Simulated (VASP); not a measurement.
# RbVF3 (Pm-3m) in VASP: a series of runs

The runs below take RbVF3 through single point, with PBEsol+D3(BJ)+U.

All numbers are computed with VASP 6.6.1; they aren't measurements. Logs are shortened: lines on timing, memory, paths and dates and some standing lists are left out, and cuts for length are marked.

**1. The cell of the first run**

The structure is cubic, space group Pm-3m (No. 221). The conventional cell has a = 4.255 Å, b = 4.255 Å, c = 4.255 Å, α = 90.00°, β = 90.00°, γ = 90.00°. Within 4.0 Å of Rb (site symmetry m-3m) lie 12 F at 3.01 Å and 8 V at 3.68 Å. Within 2.8 Å of V (site symmetry m-3m) lie 6 F at 2.13 Å. Within 2.8 Å of F (site symmetry 4/mmm) lie 2 V at 2.13 Å.

**2. Single point, PBEsol+D3(BJ)+U, collinear spin, ferromagnetic start**

INCAR reads:

```
ALGO = Normal
EDIFF = 1E-6
ENCUT = 600
GGA = PS
GGA_COMPAT = F
ISIF = 2
ISMEAR = 1
ISPIN = 2
IVDW = 12
LASPH = T
LCHARG = T
LDAU = T
LDAUJ = 0 0 0
LDAUL = -1 2 -1
LDAUPRINT = 1
LDAUTYPE = 2
LDAUU = 0 4.5 0
LELF = T
LMAXMIX = 4
LORBIT = 11
LREAL = F
LVHAR = T
LWAVE = F
MAGMOM = 0 2 0 0 0
NBANDS = 34
NELM = 200
PREC = Accurate
SIGMA = 0.1
```

KPOINTS reads:

```
k-points
0
Gamma
  6 6 6
```

POSCAR reads:

```
RbVF3
1.0
    4.2550627700      0.0000000000      0.0000000000
    0.0000000000      4.2550627700      0.0000000000
    0.0000000000      0.0000000000      4.2550627700
Rb V F
1 1 3
Direct
    0.0000000000      0.0000000000      0.0000000000
    0.5000000000      0.5000000000      0.5000000000
    0.5000000000      0.5000000000      0.0000000000
    0.0000000000      0.5000000000      0.5000000000
    0.5000000000      0.0000000000      0.5000000000
```

Potentials or basis: VASP PAW PBE potentials, release 64 (Rb_sv, V_sv, F).

On the command line:

```
$ cat potpaw_PBE.64/Rb_sv/POTCAR potpaw_PBE.64/V_sv/POTCAR potpaw_PBE.64/F/POTCAR > POTCAR
$ mpirun -np 1 vasp_std > vasp.out
```

OUTCAR:

```text
EDIFF = 1E-6
   ENCUT = 600
   GGA = PS
   ISIF = 2
   ISMEAR = 1
   ISPIN = 2
   IVDW = 12
   LASPH = T
   LORBIT = 11
   LREAL = F
   NELM = 200
   PREC = Accurate
 IVDW          = 12

 ion  position               nearest neighbor table
   1  0.000  0.000  0.000-   3 3.01   4 3.01   5 3.01   4 3.01   5 3.01   3 3.01   4 3.01   4 3.01
                             3 3.01   5 3.01   5 3.01   3 3.01   2 3.68   2 3.68   2 3.68   2 3.68
   2  0.500  0.500  0.500-   3 2.13   4 2.13   5 2.13   3 2.13   5 2.13   4 2.13   1 3.68   1 3.68
                             1 3.68   1 3.68   1 3.68   1 3.68   1 3.68   1 3.68
   3  0.500  0.500  0.000-   2 2.13   2 2.13   1 3.01   1 3.01   1 3.01   1 3.01
   4  0.000  0.500  0.500-   2 2.13   2 2.13   1 3.01   1 3.01   1 3.01   1 3.01
   5  0.500  0.000  0.500-   2 2.13   2 2.13   1 3.01   1 3.01   1 3.01   1 3.01

  LATTYP: Found a simple cubic cell.
 ALAT       =     4.2550627700

  Lattice vectors:

 A1 = (   4.2550627700,   0.0000000000,   0.0000000000)
 A2 = (   0.0000000000,   4.2550627700,   0.0000000000)
 A3 = (   0.0000000000,   0.0000000000,   4.2550627700)

Analysis of symmetry for initial positions (statically):
=====================================================================
 Subroutine PRICEL returns:
 Original cell was already a primitive cell.

 Routine SETGRP: Setting up the symmetry group for a
 simple cubic supercell.

 Subroutine GETGRP returns: Found 48 space group operations
 (whereof 48 operations were pure point group operations)
 out of a pool of 48 trial point group operations.

The static configuration has the point symmetry O_h .

Analysis of symmetry for dynamics (positions and initial velocities):
=====================================================================
 Subroutine PRICEL returns:
 Original cell was already a primitive cell.

 Routine SETGRP: Setting up the symmetry group for a
 simple cubic supercell.

 Subroutine GETGRP returns: Found 48 space group operations
 (whereof 48 operations were pure point group operations)
 out of a pool of 48 trial point group operations.

The dynamic configuration has the point symmetry O_h .

Analysis of structural, dynamic, and magnetic symmetry:
=====================================================================
 Subroutine PRICEL returns:
 Original cell was already a primitive cell.

 Routine SETGRP: Setting up the symmetry group for a
 simple cubic supercell.

 Subroutine GETGRP returns: Found 48 space group operations
 (whereof 48 operations were pure point group operations)
 out of a pool of 48 trial point group operations.

The overall configuration has the point symmetry O_h .

 Subroutine INISYM returns: Found 48 space group operations
 (whereof 48 operations are pure point group operations),
 and found     1 'primitive' translations

----------------------------------------------------------------------------------------

                                     Primitive cell

  volume of cell :      77.0403

  direct lattice vectors                    reciprocal lattice vectors
     4.255062770  0.000000000  0.000000000     0.235014159  0.000000000  0.000000000
     0.000000000  4.255062770  0.000000000     0.000000000  0.235014159  0.000000000
     0.000000000  0.000000000  4.255062770     0.000000000  0.000000000  0.235014159

  length of vectors
     4.255062770  4.255062770  4.255062770     0.235014159  0.235014159  0.235014159

  position of ions in fractional coordinates (direct lattice)
     0.000000000  0.000000000  0.000000000
     0.500000000  0.500000000  0.500000000
     0.500000000  0.500000000  0.000000000
     0.000000000  0.500000000  0.500000000
     0.500000000  0.000000000  0.500000000

  ion indices of the primitive-cell ions
   primitive index   ion index
                 1           1
                 2           2
                 3           3
                 4           4
                 5           5

----------------------------------------------------------------------------------------

 KPOINTS: k-points

Automatic generation of k-mesh.
 Grid dimensions read from file:
 generate k-points for:    6    6    6

 Generating k-lattice:

  Cartesian coordinates                     Fractional coordinates (reciprocal lattice)
     0.039169027  0.000000000  0.000000000     0.166666667  0.000000000  0.000000000
[... 46 lines left out ...]
   ISTART =      0    job   : 0-new  1-cont  2-samecut
   ICHARG =      2    charge: 1-file 2-atom 10-const
   ISPIN  =      2    spin polarized calculation?
   LNONCOLLINEAR =      F non collinear calculations
   LSORBIT =      F    spin-orbit coupling
   LASPH  =      T    aspherical Exc in radial PAW
   ENCUT  =  600.0 eV  44.10 Ry    6.64 a.u.   8.50  8.50  8.50*2*pi/ulx,y,z
   NELM   =    200;   NELMIN=  2; NELMDL= -5     # of ELM steps
   EDIFF  = 0.1E-05   stopping-criterion for ELM
   LREAL  =      F    real-space projection
   EDIFFG = 0.1E-04   stopping-criterion for IOM
   NSW    =      0    number of steps for IOM
   IBRION =     -1    ionic relax: 0-MD 1-quasi-New 2-CG
   NFREE  =      0    steps in history (QN), initial steepest desc. (CG)
   ISIF   =      2    stress and relaxation
   ISYM   =      2    0-nonsym 1-usesym 2-fastsym
   POTIM  = 0.5000    time-step for ionic-motion
   TEBEG  =    0.0;   TEEND  =   0.0 temperature during run
   PSTRESS=    0.0 pullay stress
   NELECT =      43.0000    total number of electrons
   NUPDOWN=      -1.0000    fix difference up-down
   EMIN   =  10.00;   EMAX   =-10.00  energy-range for DOS
   EFERMI =   0.00;   METHOD = LEGACY
   ISMEAR =     1;   SIGMA  =   0.10  broadening in eV -4-tet -1-fermi 0-gaus
   EFERMI_NEDOS =   21; number of points for ismear=-14 and -15
   IALGO  =     38    algorithm
   IMIX   =      4    mixing-type and parameters
     AMIX     =   0.40;   BMIX     =  1.00
     AMIX_MAG =   1.60;   BMIX_MAG =  1.00
  volume/ion in A,a.u.               =      15.41       103.98
  Fermi-wavevector in a.u.,A,eV,Ry     =   1.347902  2.547166 24.719609  1.816840
  Thomas-Fermi vector in A             =   2.475615
   LORBIT       =     11    0 simple, 1 ext, 2 COOP (PROOUT), +10 PAW based schemes
 LDA+U is selected, type is set to LDAUTYPE =  2
   angular momentum for each species LDAUL =    -1    2   -1
   U (eV)           for each species LDAUU =   0.0  4.5  0.0
   J (eV)           for each species LDAUJ =   0.0  0.0  0.0
   GGA     = PS    functional components
   LHFCALC =     F    Hartree Fock is set to
   AEXX    =    0.0000 exact exchange contribution
   IVDW    =    12    specifies the selected vdW correction
   LEPSILON=     F    determine dielectric tensor
   LRPA    =     F    only Hartree local field effects (RPA)
 spin polarized calculation
 Methfessel and Paxton  Order N= 1 SIGMA  =   0.10
  energy-cutoff  :      600.00
  volume of cell :       77.04
 maximum number of plane-waves:      2601
 NGX is ok and might be reduce to    36
   NGX = 17   NGY = 17   NGZ = 17

atom =   2  type =  2  l = 2

 onsite density matrix

spin component  1

  0.9183 -0.0000 -0.0000  0.0000  0.0000
 -0.0000  0.9183 -0.0000  0.0000 -0.0000
 -0.0000 -0.0000  0.0784 -0.0000  0.0000
  0.0000  0.0000 -0.0000  0.9183 -0.0000
  0.0000 -0.0000  0.0000 -0.0000  0.0784

spin component  2

  0.0147  0.0000 -0.0000 -0.0000  0.0000
  0.0000  0.0147  0.0000  0.0000 -0.0000
 -0.0000  0.0000  0.0648  0.0000 -0.0000
 -0.0000  0.0000  0.0000  0.0147 -0.0000
  0.0000 -0.0000 -0.0000 -0.0000  0.0648

 occupancies and eigenvectors

  o =  0.0147  v =  0.0000  0.0000  0.0000  0.0000  0.0000  0.0000 -0.4413 -0.0000 -0.8974  0.0000      0.0000  0.0000  0.0000  0.0000  0.0000  0.0000  0.0000  0.0000  0.0000  0.0000
  o =  0.0147  v =  0.0000  0.0000  0.0000  0.0000  0.0000  0.0000  0.8974  0.0000 -0.4413 -0.0000      0.0000  0.0000  0.0000  0.0000  0.0000  0.0000  0.0000  0.0000  0.0000  0.0000
  o =  0.0147  v =  0.0000  0.0000  0.0000  0.0000  0.0000  1.0000  0.0000  0.0000  0.0000  0.0000      0.0000  0.0000  0.0000  0.0000  0.0000  0.0000  0.0000  0.0000  0.0000  0.0000
  o =  0.0648  v =  0.0000  0.0000  0.0000  0.0000  0.0000  0.0000  0.0000 -1.0000 -0.0000  0.0033      0.0000  0.0000  0.0000  0.0000  0.0000  0.0000  0.0000  0.0000  0.0000  0.0000
  o =  0.0648  v =  0.0000  0.0000  0.0000  0.0000  0.0000  0.0000 -0.0000 -0.0033 -0.0000 -1.0000      0.0000  0.0000  0.0000  0.0000  0.0000  0.0000  0.0000  0.0000  0.0000  0.0000
  o =  0.0784  v =  0.0000 -0.0000  0.9999 -0.0000 -0.0128  0.0000  0.0000  0.0000  0.0000  0.0000      0.0000  0.0000  0.0000  0.0000  0.0000  0.0000  0.0000  0.0000  0.0000  0.0000
  o =  0.0784  v =  0.0000  0.0000  0.0128  0.0000  0.9999  0.0000  0.0000  0.0000  0.0000  0.0000      0.0000  0.0000  0.0000  0.0000  0.0000  0.0000  0.0000  0.0000  0.0000  0.0000
  o =  0.9183  v =  1.0000  0.0000  0.0000  0.0000  0.0000  0.0000  0.0000  0.0000  0.0000  0.0000      0.0000  0.0000  0.0000  0.0000  0.0000  0.0000  0.0000  0.0000  0.0000  0.0000
  o =  0.9183  v =  0.0000  0.5149  0.0000  0.8573  0.0000  0.0000  0.0000  0.0000  0.0000  0.0000      0.0000  0.0000  0.0000  0.0000  0.0000  0.0000  0.0000  0.0000  0.0000  0.0000
  o =  0.9183  v =  0.0000  0.8573  0.0000 -0.5149  0.0000  0.0000  0.0000  0.0000  0.0000  0.0000      0.0000  0.0000  0.0000  0.0000  0.0000  0.0000  0.0000  0.0000  0.0000  0.0000

 number of electron      43.0000034 magnetization       3.0000075

 Free energy of the ion-electron system (eV)
  ---------------------------------------------------
  ext. energy  EPLUGINS =         0.00000000
  ---------------------------------------------------
  free energy    TOTEN  =       -28.03067888 eV

  energy without entropy =      -28.03181973  energy(sigma->0) =      -28.03105916

 E-fermi :   2.4504     XC(G=0):  -9.7937

 val. band max:        2.3978873515   @ k =   0.5000   0.5000   0.5000
 cond. band min:       5.0169819770   @ k =   0.0000   0.0000   0.0000
 fundamental gap:      2.6190946255
 Fermi energy:         2.4504152088

 spin component 1

 k-point     1 :       0.0000    0.0000    0.0000
  band No.  band energies     occupation
      1     -61.0683      1.00000
      2     -35.0882      1.00000
      3     -35.0880      1.00000
      4     -35.0880      1.00000
      5     -23.7338      1.00000
      6     -20.9820      1.00000
[... 709 lines left out ...]
     32      12.8616      0.00000
     33      13.0993      0.00000
 Fermi energy:         2.4504152088

 spin component 2

 k-point     1 :       0.0000    0.0000    0.0000
  band No.  band energies     occupation
      1     -58.3901      1.00000
      2     -32.4379      1.00000
      3     -32.4379      1.00000
      4     -32.4379      1.00000
      5     -23.7318      1.00000
      6     -20.9387      1.00000
[... 709 lines left out ...]
     32      13.0282      0.00000
     33      13.4862      0.00000
 [bands above 33 left out]

------------------------ aborting loop because EDIFF is reached ----------------------------------------

 Edisp (eV)   -0.78692

 E8    (eV) :    -0.5350

  FORCE on cell =-STRESS in cart. coord.  units (eV):
  Direction    XX          YY          ZZ          XY          YZ          ZX
  --------------------------------------------------------------------------------------
  -------------------------------------------------------------------------------------
  Total      -1.86398    -1.86398    -1.86398     0.00000    -0.00000    -0.00000
  in kB     -38.76438   -38.76438   -38.76438     0.00000    -0.00000    -0.00000
  external pressure =      -38.76 kB  Pullay stress =        0.00 kB

 VOLUME and BASIS-vectors are now :
 -----------------------------------------------------------------------------
  energy-cutoff  :      600.00
  volume of cell :       77.04
      direct lattice vectors                 reciprocal lattice vectors
     4.255062770  0.000000000  0.000000000     0.235014159  0.000000000  0.000000000
     0.000000000  4.255062770  0.000000000     0.000000000  0.235014159  0.000000000
     0.000000000  0.000000000  4.255062770     0.000000000  0.000000000  0.235014159

 POSITION                                       TOTAL-FORCE (eV/Angst)
 -----------------------------------------------------------------------------------
      0.00000      0.00000      0.00000         0.000000      0.000000      0.000000
      2.12753      2.12753      2.12753         0.000000      0.000000      0.000000
      2.12753      2.12753      0.00000         0.000000      0.000000      0.000000
      0.00000      2.12753      2.12753         0.000000      0.000000      0.000000
      2.12753      0.00000      2.12753         0.000000      0.000000      0.000000
 -----------------------------------------------------------------------------------
    total drift:                                0.000000      0.000000      0.000000

  FREE ENERGIE OF THE ION-ELECTRON SYSTEM (eV)
  ---------------------------------------------------
  free  energy   TOTEN  =       -28.8175965887 eV

  energy  without entropy=      -28.8187374408  energy(sigma->0) =      -28.81797687

 total charge

# of ion       s       p       d       tot
------------------------------------------
    1        1.935   5.357   0.022   7.314
    2        2.125   6.099   3.064  11.287
    3        1.722   4.366   0.000   6.088
    4        1.722   4.366   0.000   6.088
    5        1.722   4.366   0.000   6.088
--------------------------------------------------
tot          9.225  24.553   3.086  36.864

 magnetization (x)

# of ion       s       p       d       tot
------------------------------------------
    1       -0.000   0.000   0.001   0.001
    2        0.013   0.012   2.726   2.751
    3       -0.001   0.009   0.000   0.008
    4       -0.001   0.009   0.000   0.008
    5       -0.001   0.009   0.000   0.008
--------------------------------------------------
tot          0.010   0.038   2.727   2.775
```

Wall time 2.2 min (1 thread of Intel Xeon 8481C, shared host); peak memory 0.31 GiB.

Results:

- Free energy: -28.8176 eV
- Pressure: -3.9 GPa
- Band gap on the k mesh: 2.62 eV (least direct gap 3.71 eV)
- Net moment: 3.00 μB per cell
- Site moments: Rb +0.00; V +2.75; F +0.01 μB
- Valence electrons inside the program's atomic spheres: Rb 7.31; V 11.29; F 6.09
- Dispersion energy per atom: -0.157 eV

Eigenvalues of the final occupation matrices:
```tsv
site	spin	trace	eigenvalues
site 2 d	1	2.91	0.08 0.08 0.92 0.92 0.92
site 2 d	2	0.17	0.01 0.01 0.01 0.06 0.06
```

Caveat: the cell stands under tension; the PAW data sets were made with another functional, which shifts forces and pressure a little.

**3. Single point, PBEsol+D3(BJ)+U, collinear spin, ferromagnetic start**

This run uses another cell than the first one, of 15.80 Å³/atom.

INCAR reads:

```
PREC = Accurate
ENCUT = 600
EDIFF = 1E-6
ISMEAR = 1
SIGMA = 0.1
LREAL = False
LASPH = True
NELM = 200
ALGO = Normal
ISIF = 2
LWAVE = False
LCHARG = False
ISPIN = 2
MAGMOM = 0 2 0 0 0
LORBIT = 11
LMAXMIX = 4
LDAU = True
LDAUTYPE = 2
LDAUL = -1 2 -1
LDAUU = 0 4.5 0
LDAUJ = 0 0 0
LDAUPRINT = 1
GGA = PS
IVDW = 12
NBANDS = 34
GGA_COMPAT = False
```

KPOINTS reads:

```
Automatic mesh
0
Gamma
  6 6 6
```

Edit POSCAR of step 2 so:

```diff
@@ -2,5 +2,5 @@
 1.0
-    4.2550627700      0.0000000000      0.0000000000
-    0.0000000000      4.2550627700      0.0000000000
-    0.0000000000      0.0000000000      4.2550627700
+    4.2906716454      0.0000000000      0.0000000000
+    0.0000000000      4.2906716454      0.0000000000
+    0.0000000000      0.0000000000      4.2906716454
 Rb V F
```

Potentials or basis: VASP PAW PBE potentials, release 64 (Rb_sv, V_sv, F).

On the command line:

```
$ cat potpaw_PBE.64/Rb_sv/POTCAR potpaw_PBE.64/V_sv/POTCAR potpaw_PBE.64/F/POTCAR > POTCAR
$ mpirun -np 1 vasp_std > vasp.out
```

Wall time 2.3 min (1 thread of Intel Xeon 8481C, shared host); peak memory 0.31 GiB.

Results (log left out):

```yaml
Free_energy: -28.7660 eV
Pressure: -5.2 GPa
Band_gap_on_the_k_mesh: 2.61 eV (least direct gap 3.65 eV)
Net_moment: 3.00 μB per cell
Site_moments: Rb +0.00; V +2.75; F +0.01 μB
Valence_electrons_inside_the_program's_atomic_spheres: Rb 7.31; V 11.26; F 6.08
Dispersion_energy_per_atom: -0.153 eV
```

Levels at points of the mesh, in eV from the valence-band top:
Spin up:
| k point | band 19 | band 20 | band 21 | band 22 | band 23 | band 24 | band 25 | band 26 | band 27 | band 28 |
| --- | --- | --- | --- | --- | --- | --- | --- | --- | --- | --- |
| (0.00, 0.00, 0.00) | -3.99 | -3.99 | -1.04 | -1.04 | -1.04 | 2.61 | 3.87 | 3.87 | 5.89 | 5.89 |
| (0.50, 0.00, 0.00) | -4.19 | -4.19 | -1.01 | -0.39 | -0.39 | 3.96 | 4.21 | 5.30 | 6.51 | 6.68 |
| (0.50, 0.50, 0.00) | -4.30 | -3.77 | -0.38 | -0.38 | -0.01 | 3.99 | 5.61 | 6.39 | 7.11 | 7.92 |
| (0.50, 0.50, 0.50) | -3.75 | -3.75 | 0.00 | 0.00 | 0.00 | 5.62 | 5.62 | 5.83 | 5.83 | 5.83 |
Spin down:
```csv
k point,band 16,band 17,band 18,band 19,band 20,band 21,band 22,band 23,band 24,band 25
"(0.00, 0.00, 0.00)",-4.17,-4.17,-3.97,-3.97,-3.97,3.04,5.12,5.12,5.12,5.19
"(0.50, 0.00, 0.00)",-4.35,-4.33,-4.33,-4.16,-4.16,5.39,5.42,5.47,5.57,5.90
"(0.50, 0.50, 0.00)",-4.53,-4.53,-4.23,-4.23,-3.72,5.34,5.73,5.73,6.03,6.98
"(0.50, 0.50, 0.50)",-4.80,-4.80,-3.71,-3.71,-3.71,6.12,6.12,6.12,6.35,6.35
```

Eigenvalues of the final occupation matrices:
| site | spin | trace | eigenvalues |
| --- | --- | --- | --- |
| site 2 d | 1 | 2.90 | 0.07 0.07 0.92 0.92 0.92 |
| site 2 d | 2 | 0.16 | 0.01 0.01 0.01 0.06 0.06 |

Caveat: the cell stands under tension; the PAW data sets were made with another functional, which shifts forces and pressure a little. A k mesh can miss the band edges.
